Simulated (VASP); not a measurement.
# Zr7TiO16 (a cell with a defect) (Cubic zirconia) in VASP: further runs

Runs on Zr7TiO16 (a cell with a defect) (Cubic zirconia). Level: PBE. Tasks: single point, relaxation of the atoms.

Everything below comes from runs of VASP 6.6.1. Logs are shortened: lines on timing, memory, paths and dates and some standing lists are left out, and cuts for length are marked.

**1. The structure**

The cell holds a defect, 24 atoms: a = 7.170 Å, b = 7.170 Å, c = 7.170 Å, α = 60.00°, β = 60.00°, γ = 60.00°.

**2. Single point, PBE**

The input, INCAR:

```
SYSTEM = Zr7TiO16
  PREC = Accurate
  ENCUT = 520
  EDIFF = 1E-6
  ISMEAR = -1
  SIGMA = 0.01
  LREAL = Auto
  LASPH = .TRUE.
  NELM = 100
  ALGO = Normal
  ISIF = 2
  LWAVE = .FALSE.
  LCHARG = .FALSE.
  GGA = PE
  NBANDS = 114
```

The input, KPOINTS:

```
Automatic mesh
0
G
  3 3 3
  0 0 0
```

The input, POSCAR:

```
Zr7TiO16
1.0
    0.0000000000      5.0700000000      5.0700000000
    5.0700000000      0.0000000000      5.0700000000
    5.0700000000      5.0700000000      0.0000000000
Ti Zr O
1 7 16
Direct
    0.0000000000      0.0000000000      0.0000000000
    0.0000000000      0.0000000000      0.5000000000
    0.0000000000      0.5000000000      0.0000000000
    0.0000000000      0.5000000000      0.5000000000
    0.5000000000      0.0000000000      0.0000000000
    0.5000000000      0.0000000000      0.5000000000
    0.5000000000      0.5000000000      0.0000000000
    0.5000000000      0.5000000000      0.5000000000
    0.1221941775      0.1221941775      0.1221941775
    0.1221941775      0.1221941775      0.6334174674
    0.1221941775      0.6334174674      0.1221941775
    0.1231446160      0.6256184613      0.6256184613
    0.6334174674      0.1221941775      0.1221941775
    0.6256184613      0.1231446160      0.6256184613
    0.6256184613      0.6256184613      0.1231446160
    0.6256184613      0.6256184613      0.6256184613
    0.3743815387      0.3743815387      0.3743815387
    0.3743815387      0.3743815387      0.8768553840
    0.3743815387      0.8768553840      0.3743815387
    0.3665825326      0.8778058225      0.8778058225
    0.8768553840      0.3743815387      0.3743815387
    0.8778058225      0.3665825326      0.8778058225
    0.8778058225      0.8778058225      0.3665825326
    0.8778058225      0.8778058225      0.8778058225
```

Potentials or basis: VASP PAW PBE potentials, release 64 (Ti_sv, Zr_sv, O).

Started as:

```sh
> cat potpaw_PBE.64/Ti_sv/POTCAR potpaw_PBE.64/Zr_sv/POTCAR potpaw_PBE.64/O/POTCAR > POTCAR
> mpirun -np 1 vasp_std > vasp.out
```

OUTCAR:

```text
SYSTEM = Zr7TiO16
   PREC = Accurate
   ENCUT = 520
   EDIFF = 1E-6
   ISMEAR = -1
   LREAL = Auto
   LASPH = .TRUE.
   NELM = 100
   ISIF = 2
   GGA = PE

 ion  position               nearest neighbor table
   1  0.000  0.000  0.000-   9 2.15  24 2.15  11 2.15  13 2.15  20 2.15  22 2.15  23 2.15  10 2.15

   2  0.000  0.000  0.500-  12 2.19  14 2.19  19 2.19  21 2.19  10 2.21  23 2.21   9 2.21  24 2.21
                             4 3.59   6 3.59   3 3.59   5 3.59   3 3.59   4 3.59   8 3.59   5 3.59
   3  0.000  0.500  0.000-  12 2.19  15 2.19  18 2.19  21 2.19  11 2.21  22 2.21   9 2.21  24 2.21
                             4 3.59   7 3.59   2 3.59   4 3.59   8 3.59   2 3.59   5 3.59   5 3.59
   4  0.000  0.500  0.500-  12 2.19  21 2.19  17 2.19  16 2.19  10 2.21  11 2.21  22 2.21  23 2.21
                             8 3.59   2 3.59   3 3.59   3 3.59   7 3.59   2 3.59   6 3.59   6 3.59
   5  0.500  0.000  0.000-  14 2.19  15 2.19  18 2.19  19 2.19  13 2.21  20 2.21   9 2.21  24 2.21
                             6 3.59   7 3.59   2 3.59   6 3.59   8 3.59   3 3.59   7 3.59   8 3.59
   6  0.500  0.000  0.500-  14 2.19  19 2.19  17 2.19  16 2.19  10 2.21  13 2.21  20 2.21  23 2.21
                             8 3.59   2 3.59   5 3.59   5 3.59   7 3.59   4 3.59   7 3.59   8 3.59
   7  0.500  0.500  0.000-  15 2.19  18 2.19  17 2.19  16 2.19  11 2.21  13 2.21  20 2.21  22 2.21
                             8 3.59   3 3.59   5 3.59   4 3.59   6 3.59   8 3.59   5 3.59   6 3.59
   8  0.500  0.500  0.500-  16 2.21  17 2.21  15 2.21  12 2.21  14 2.21  18 2.21  19 2.21  21 2.21
                             7 3.59   4 3.59   6 3.59   3 3.59   5 3.59   7 3.59   2 3.59   5 3.59
   9  0.122  0.122  0.122-   1 2.15   2 2.21   3 2.21   5 2.21
  10  0.122  0.122  0.633-   1 2.15   2 2.21   4 2.21   6 2.21
  11  0.122  0.633  0.122-   1 2.15   3 2.21   4 2.21   7 2.21
  12  0.123  0.626  0.626-   4 2.19   3 2.19   2 2.19   8 2.21
  13  0.633  0.122  0.122-   1 2.15   5 2.21   6 2.21   7 2.21
  14  0.626  0.123  0.626-   6 2.19   5 2.19   2 2.19   8 2.21
[... 8 lines left out ...]
  23  0.878  0.878  0.367-   1 2.15   2 2.21   4 2.21   6 2.21
  24  0.878  0.878  0.878-   1 2.15   2 2.21   3 2.21   5 2.21

  LATTYP: Found a face centered cubic cell.
 ALAT       =    10.1400000000

  Lattice vectors:

 A1 = (   0.0000000000,   5.0700000000,   5.0700000000)
 A2 = (   5.0700000000,   0.0000000000,   5.0700000000)
 A3 = (   5.0700000000,   5.0700000000,   0.0000000000)

Analysis of symmetry for initial positions (statically):
=====================================================================
 Subroutine PRICEL returns:
 Original cell was already a primitive cell.

 Routine SETGRP: Setting up the symmetry group for a
 face centered cubic supercell.

 Subroutine GETGRP returns: Found 48 space group operations
 (whereof 48 operations were pure point group operations)
 out of a pool of 48 trial point group operations.

The static configuration has the point symmetry O_h .

Analysis of symmetry for dynamics (positions and initial velocities):
=====================================================================
 Subroutine PRICEL returns:
 Original cell was already a primitive cell.

 Routine SETGRP: Setting up the symmetry group for a
 face centered cubic supercell.

 Subroutine GETGRP returns: Found 48 space group operations
 (whereof 48 operations were pure point group operations)
 out of a pool of 48 trial point group operations.

The dynamic configuration has the point symmetry O_h .

 Subroutine INISYM returns: Found 48 space group operations
 (whereof 48 operations are pure point group operations),
 and found     1 'primitive' translations

----------------------------------------------------------------------------------------

                                     Primitive cell

  volume of cell :     260.6477

  direct lattice vectors                    reciprocal lattice vectors
     0.000000000  5.070000000  5.070000000    -0.098619329  0.098619329  0.098619329
     5.070000000  0.000000000  5.070000000     0.098619329 -0.098619329  0.098619329
     5.070000000  5.070000000  0.000000000     0.098619329  0.098619329 -0.098619329

  length of vectors
     7.170062761  7.170062761  7.170062761     0.170813689  0.170813689  0.170813689

  position of ions in fractional coordinates (direct lattice)
     0.000000000  0.000000000  0.000000000
     0.000000000  0.000000000  0.500000000
     0.000000000  0.500000000  0.000000000
     0.000000000  0.500000000  0.500000000
     0.500000000  0.000000000  0.000000000
     0.500000000  0.000000000  0.500000000
[... 16 lines left out ...]
     0.877805823  0.877805823  0.366582533
     0.877805823  0.877805823  0.877805823

  ion indices of the primitive-cell ions
   primitive index   ion index
                 1           1
                 2           2
                 3           3
                 4           4
                 5           5
                 6           6
[... 16 lines left out ...]
                23          23
                24          24

----------------------------------------------------------------------------------------

 KPOINTS: Automatic mesh

Automatic generation of k-mesh.
 Grid dimensions read from file:
 generate k-points for:    3    3    3

 Generating k-lattice:

  Cartesian coordinates                     Fractional coordinates (reciprocal lattice)
    -0.032873110  0.032873110  0.032873110     0.333333333  0.000000000  0.000000000
     0.032873110 -0.032873110  0.032873110     0.000000000  0.333333333  0.000000000
     0.032873110  0.032873110 -0.032873110     0.000000000  0.000000000  0.333333333

  Length of vectors
     0.056937896  0.056937896  0.056937896

  Shift w.r.t. Gamma in fractional coordinates (k-lattice)
     0.000000000  0.000000000  0.000000000

 Subroutine IBZKPT returns following result:
 ===========================================

 Found      4 irreducible k-points:

 Following reciprocal coordinates:
            Coordinates               Weight
  0.000000  0.000000  0.000000      1.000000
  0.333333  0.000000  0.000000      8.000000
  0.333333  0.333333  0.000000      6.000000
 -0.333333  0.333333  0.000000     12.000000
   k-points           NKPTS =      4   k-points in BZ     NKDIM =      4   number of bands    NBANDS=    114
   number of dos      NEDOS =    301   number of ions     NIONS =     24
   total plane-waves  NPLWV = 157464
   dimension x,y,z NGX =    54 NGY =   54 NGZ =   54
   dimension x,y,z NGXF=   108 NGYF=  108 NGZF=  108
   ions per type =               1   7  16
   NGX,Y,Z   is equivalent  to a cutoff of  12.52, 12.52, 12.52 a.u.
   NGXF,Y,Z  is equivalent  to a cutoff of  25.04, 25.04, 25.04 a.u.
 SYSTEM =  Zr7TiO16
   PREC   = accura    normal or accurate (medium, high low for compatibility)
   ISTART =      0    job   : 0-new  1-cont  2-samecut
   ICHARG =      2    charge: 1-file 2-atom 10-const
   ISPIN  =      1    spin polarized calculation?
   LNONCOLLINEAR =      F non collinear calculations
   LSORBIT =      F    spin-orbit coupling
   LASPH  =      T    aspherical Exc in radial PAW
   ENCUT  =  520.0 eV  38.22 Ry    6.18 a.u.  13.33 13.33 13.33*2*pi/ulx,y,z
   NELM   =    100;   NELMIN=  2; NELMDL= -5     # of ELM steps
   EDIFF  = 0.1E-05   stopping-criterion for ELM
   LREAL  =      T    real-space projection
   EDIFFG = 0.1E-04   stopping-criterion for IOM
   NSW    =      0    number of steps for IOM
   IBRION =     -1    ionic relax: 0-MD 1-quasi-New 2-CG
   NFREE  =      0    steps in history (QN), initial steepest desc. (CG)
   ISIF   =      2    stress and relaxation
   ISYM   =      2    0-nonsym 1-usesym 2-fastsym
   POTIM  = 0.5000    time-step for ionic-motion
   TEBEG  =    0.0;   TEEND  =   0.0 temperature during run
   PSTRESS=    0.0 pullay stress
   NELECT =     192.0000    total number of electrons
   NUPDOWN=      -1.0000    fix difference up-down
   EMIN   =  10.00;   EMAX   =-10.00  energy-range for DOS
   EFERMI =   0.00;   METHOD = LEGACY
   ISMEAR =    -1;   SIGMA  =   0.01  broadening in eV -4-tet -1-fermi 0-gaus
   EFERMI_NEDOS =   21; number of points for ismear=-14 and -15
   IALGO  =     38    algorithm
   IMIX   =      4    mixing-type and parameters
     AMIX     =   0.40;   BMIX     =  1.00
     AMIX_MAG =   1.60;   BMIX_MAG =  1.00
  volume/ion in A,a.u.               =      10.86        73.29
  Fermi-wavevector in a.u.,A,eV,Ry     =   1.478509  2.793977 29.742181  2.185989
  Thomas-Fermi vector in A             =   2.592781
   LORBIT       =      0    0 simple, 1 ext, 2 COOP (PROOUT), +10 PAW based schemes
   GGA     = PE    functional components
[... 5 lines left out ...]
 non-spin polarized calculation
  energy-cutoff  :      520.00
  volume of cell :      260.65
 maximum number of plane-waves:      7036
 NGX is ok and might be reduce to    54
   NGX = 27   NGY = 27   NGZ = 27

 number of electron     191.9999971 magnetization

 Free energy of the ion-electron system (eV)
  ---------------------------------------------------
  ext. energy  EPLUGINS =         0.00000000
  ---------------------------------------------------
  free energy    TOTEN  =      -225.63507568 eV

  energy without entropy =     -225.63507568  energy(sigma->0) =     -225.63507568

 E-fermi :   7.4508     XC(G=0): -11.7845

 val. band max:        7.2001901496   @ k =   0.0000   0.0000   0.0000
 cond. band min:       9.1054998595   @ k =   0.0000   0.0000   0.0000
 fundamental gap:      1.9053097099
 Fermi energy:         7.4507529947

 k-point     1 :       0.0000    0.0000    0.0000
  band No.  band energies     occupation
      1     -50.3317      2.00000
      2     -41.1904      2.00000
      3     -40.9749      2.00000
      4     -40.9439      2.00000
      5     -40.9439      2.00000
      6     -40.9439      2.00000
[... 100 lines left out ...]
    107      11.1404      0.00000
    108      11.1404      0.00000

 k-point     2 :       0.3333    0.0000    0.0000
  band No.  band energies     occupation
      1     -50.3317      2.00000
      2     -41.1897      2.00000
      3     -40.9676      2.00000
      4     -40.9521      2.00000
      5     -40.9399      2.00000
      6     -40.9399      2.00000
[... 100 lines left out ...]
    107      11.2809      0.00000
    108      11.2809      0.00000

 k-point     3 :       0.3333    0.3333    0.0000
  band No.  band energies     occupation
      1     -50.3317      2.00000
      2     -41.1894      2.00000
      3     -40.9657      2.00000
      4     -40.9440      2.00000
      5     -40.9440      2.00000
      6     -40.9440      2.00000
[... 100 lines left out ...]
    107      11.2035      0.00000
    108      11.2840      0.00000

 k-point     4 :      -0.3333    0.3333    0.0000
  band No.  band energies     occupation
      1     -50.3317      2.00000
      2     -41.1892      2.00000
      3     -40.9576      2.00000
      4     -40.9563      2.00000
      5     -40.9437      2.00000
      6     -40.9400      2.00000
[... 100 lines left out ...]
    107      11.3198      0.00000
    108      11.4035      0.00000
 [bands above 108 left out]

------------------------ aborting loop because EDIFF is reached ----------------------------------------

  FORCE on cell =-STRESS in cart. coord.  units (eV):
  Direction    XX          YY          ZZ          XY          YZ          ZX
  --------------------------------------------------------------------------------------
  -------------------------------------------------------------------------------------
  Total        3.7871825      3.7871825      3.7871825      0.0000000      0.0000000      0.0000000
  in kB       23.2794619     23.2794619     23.2794619      0.0000000      0.0000000      0.0000000
  external PRESSURE =      23.2794619 kB  Pullay stress =       0.0000000 kB

 VOLUME and BASIS-vectors are now :
 -----------------------------------------------------------------------------
  energy-cutoff  :      520.00
  volume of cell :      260.65
      direct lattice vectors                 reciprocal lattice vectors
     0.000000000  5.070000000  5.070000000    -0.098619329  0.098619329  0.098619329
     5.070000000  0.000000000  5.070000000     0.098619329 -0.098619329  0.098619329
     5.070000000  5.070000000  0.000000000     0.098619329  0.098619329 -0.098619329

 POSITION                                       TOTAL-FORCE (eV/Angst)
 -----------------------------------------------------------------------------------
      0.00000      0.00000      0.00000         0.000000      0.000000      0.000000
      2.53500      2.53500      0.00000         0.000000      0.000000     -0.000000
      2.53500      0.00000      2.53500         0.000000      0.000000     -0.000000
      5.07000      2.53500      2.53500         0.000000      0.000000      0.000000
      0.00000      2.53500      2.53500         0.000000      0.000000     -0.000000
      2.53500      5.07000      2.53500         0.000000      0.000000     -0.000000
[... 16 lines left out ...]
      6.30905      6.30905      8.90095         0.003717      0.003717     -0.003717
      8.90095      8.90095      8.90095        -0.003717     -0.003717     -0.003717
 -----------------------------------------------------------------------------------
    total drift:                                0.000000      0.000000      0.000000

  FREE ENERGIE OF THE ION-ELECTRON SYSTEM (eV)
  ---------------------------------------------------
  free  energy   TOTEN  =      -225.6350756835 eV

  energy  without entropy=     -225.6350756835  energy(sigma->0) =     -225.63507568
```

It took 4.5 min on 1 thread of Intel Xeon 6975P-C (Granite Rapids), shared host; peak memory 0.42 GiB.

What came out:

| Item | Value |
| --- | --- |
| Free energy | -225.6351 eV |
| Pressure | 2.3 GPa |
| Largest force | 0.006 eV/Å |
| Band gap on the k mesh | 1.91 eV, direct |

Forces in eV/Å, atoms in the order of the input:
```
Ti   0.000  0.000  0.000
Zr   0.000  0.000  0.000
Zr   0.000  0.000  0.000
Zr   0.000  0.000  0.000
Zr   0.000  0.000  0.000
Zr   0.000  0.000  0.000
Zr   0.000  0.000  0.000
Zr   0.000  0.000  0.000
O    0.004  0.004  0.004
O   -0.004 -0.004  0.004
O   -0.004  0.004 -0.004
O    0.002 -0.002 -0.002
O    0.004 -0.004 -0.004
O   -0.002  0.002 -0.002
O   -0.002 -0.002  0.002
O    0.002  0.002  0.002
O   -0.002 -0.002 -0.002
O    0.002  0.002 -0.002
O    0.002 -0.002  0.002
O   -0.004  0.004  0.004
O   -0.002  0.002  0.002
O    0.004 -0.004  0.004
O    0.004  0.004 -0.004
O   -0.004 -0.004 -0.004
```

Levels at points of the mesh, in eV from the valence-band top:
| k point | band 92 | band 93 | band 94 | band 95 | band 96 | band 97 | band 98 | band 99 | band 100 | band 101 |
| --- | --- | --- | --- | --- | --- | --- | --- | --- | --- | --- |
| (0.00, 0.00, 0.00) | -0.60 | -0.60 | -0.04 | -0.04 | 0.00 | 1.91 | 1.91 | 3.17 | 3.17 | 3.17 |

Expect the measured gap to be larger: semilocal functionals such as PBE lack the derivative discontinuity.

[end of part 1 of 4]
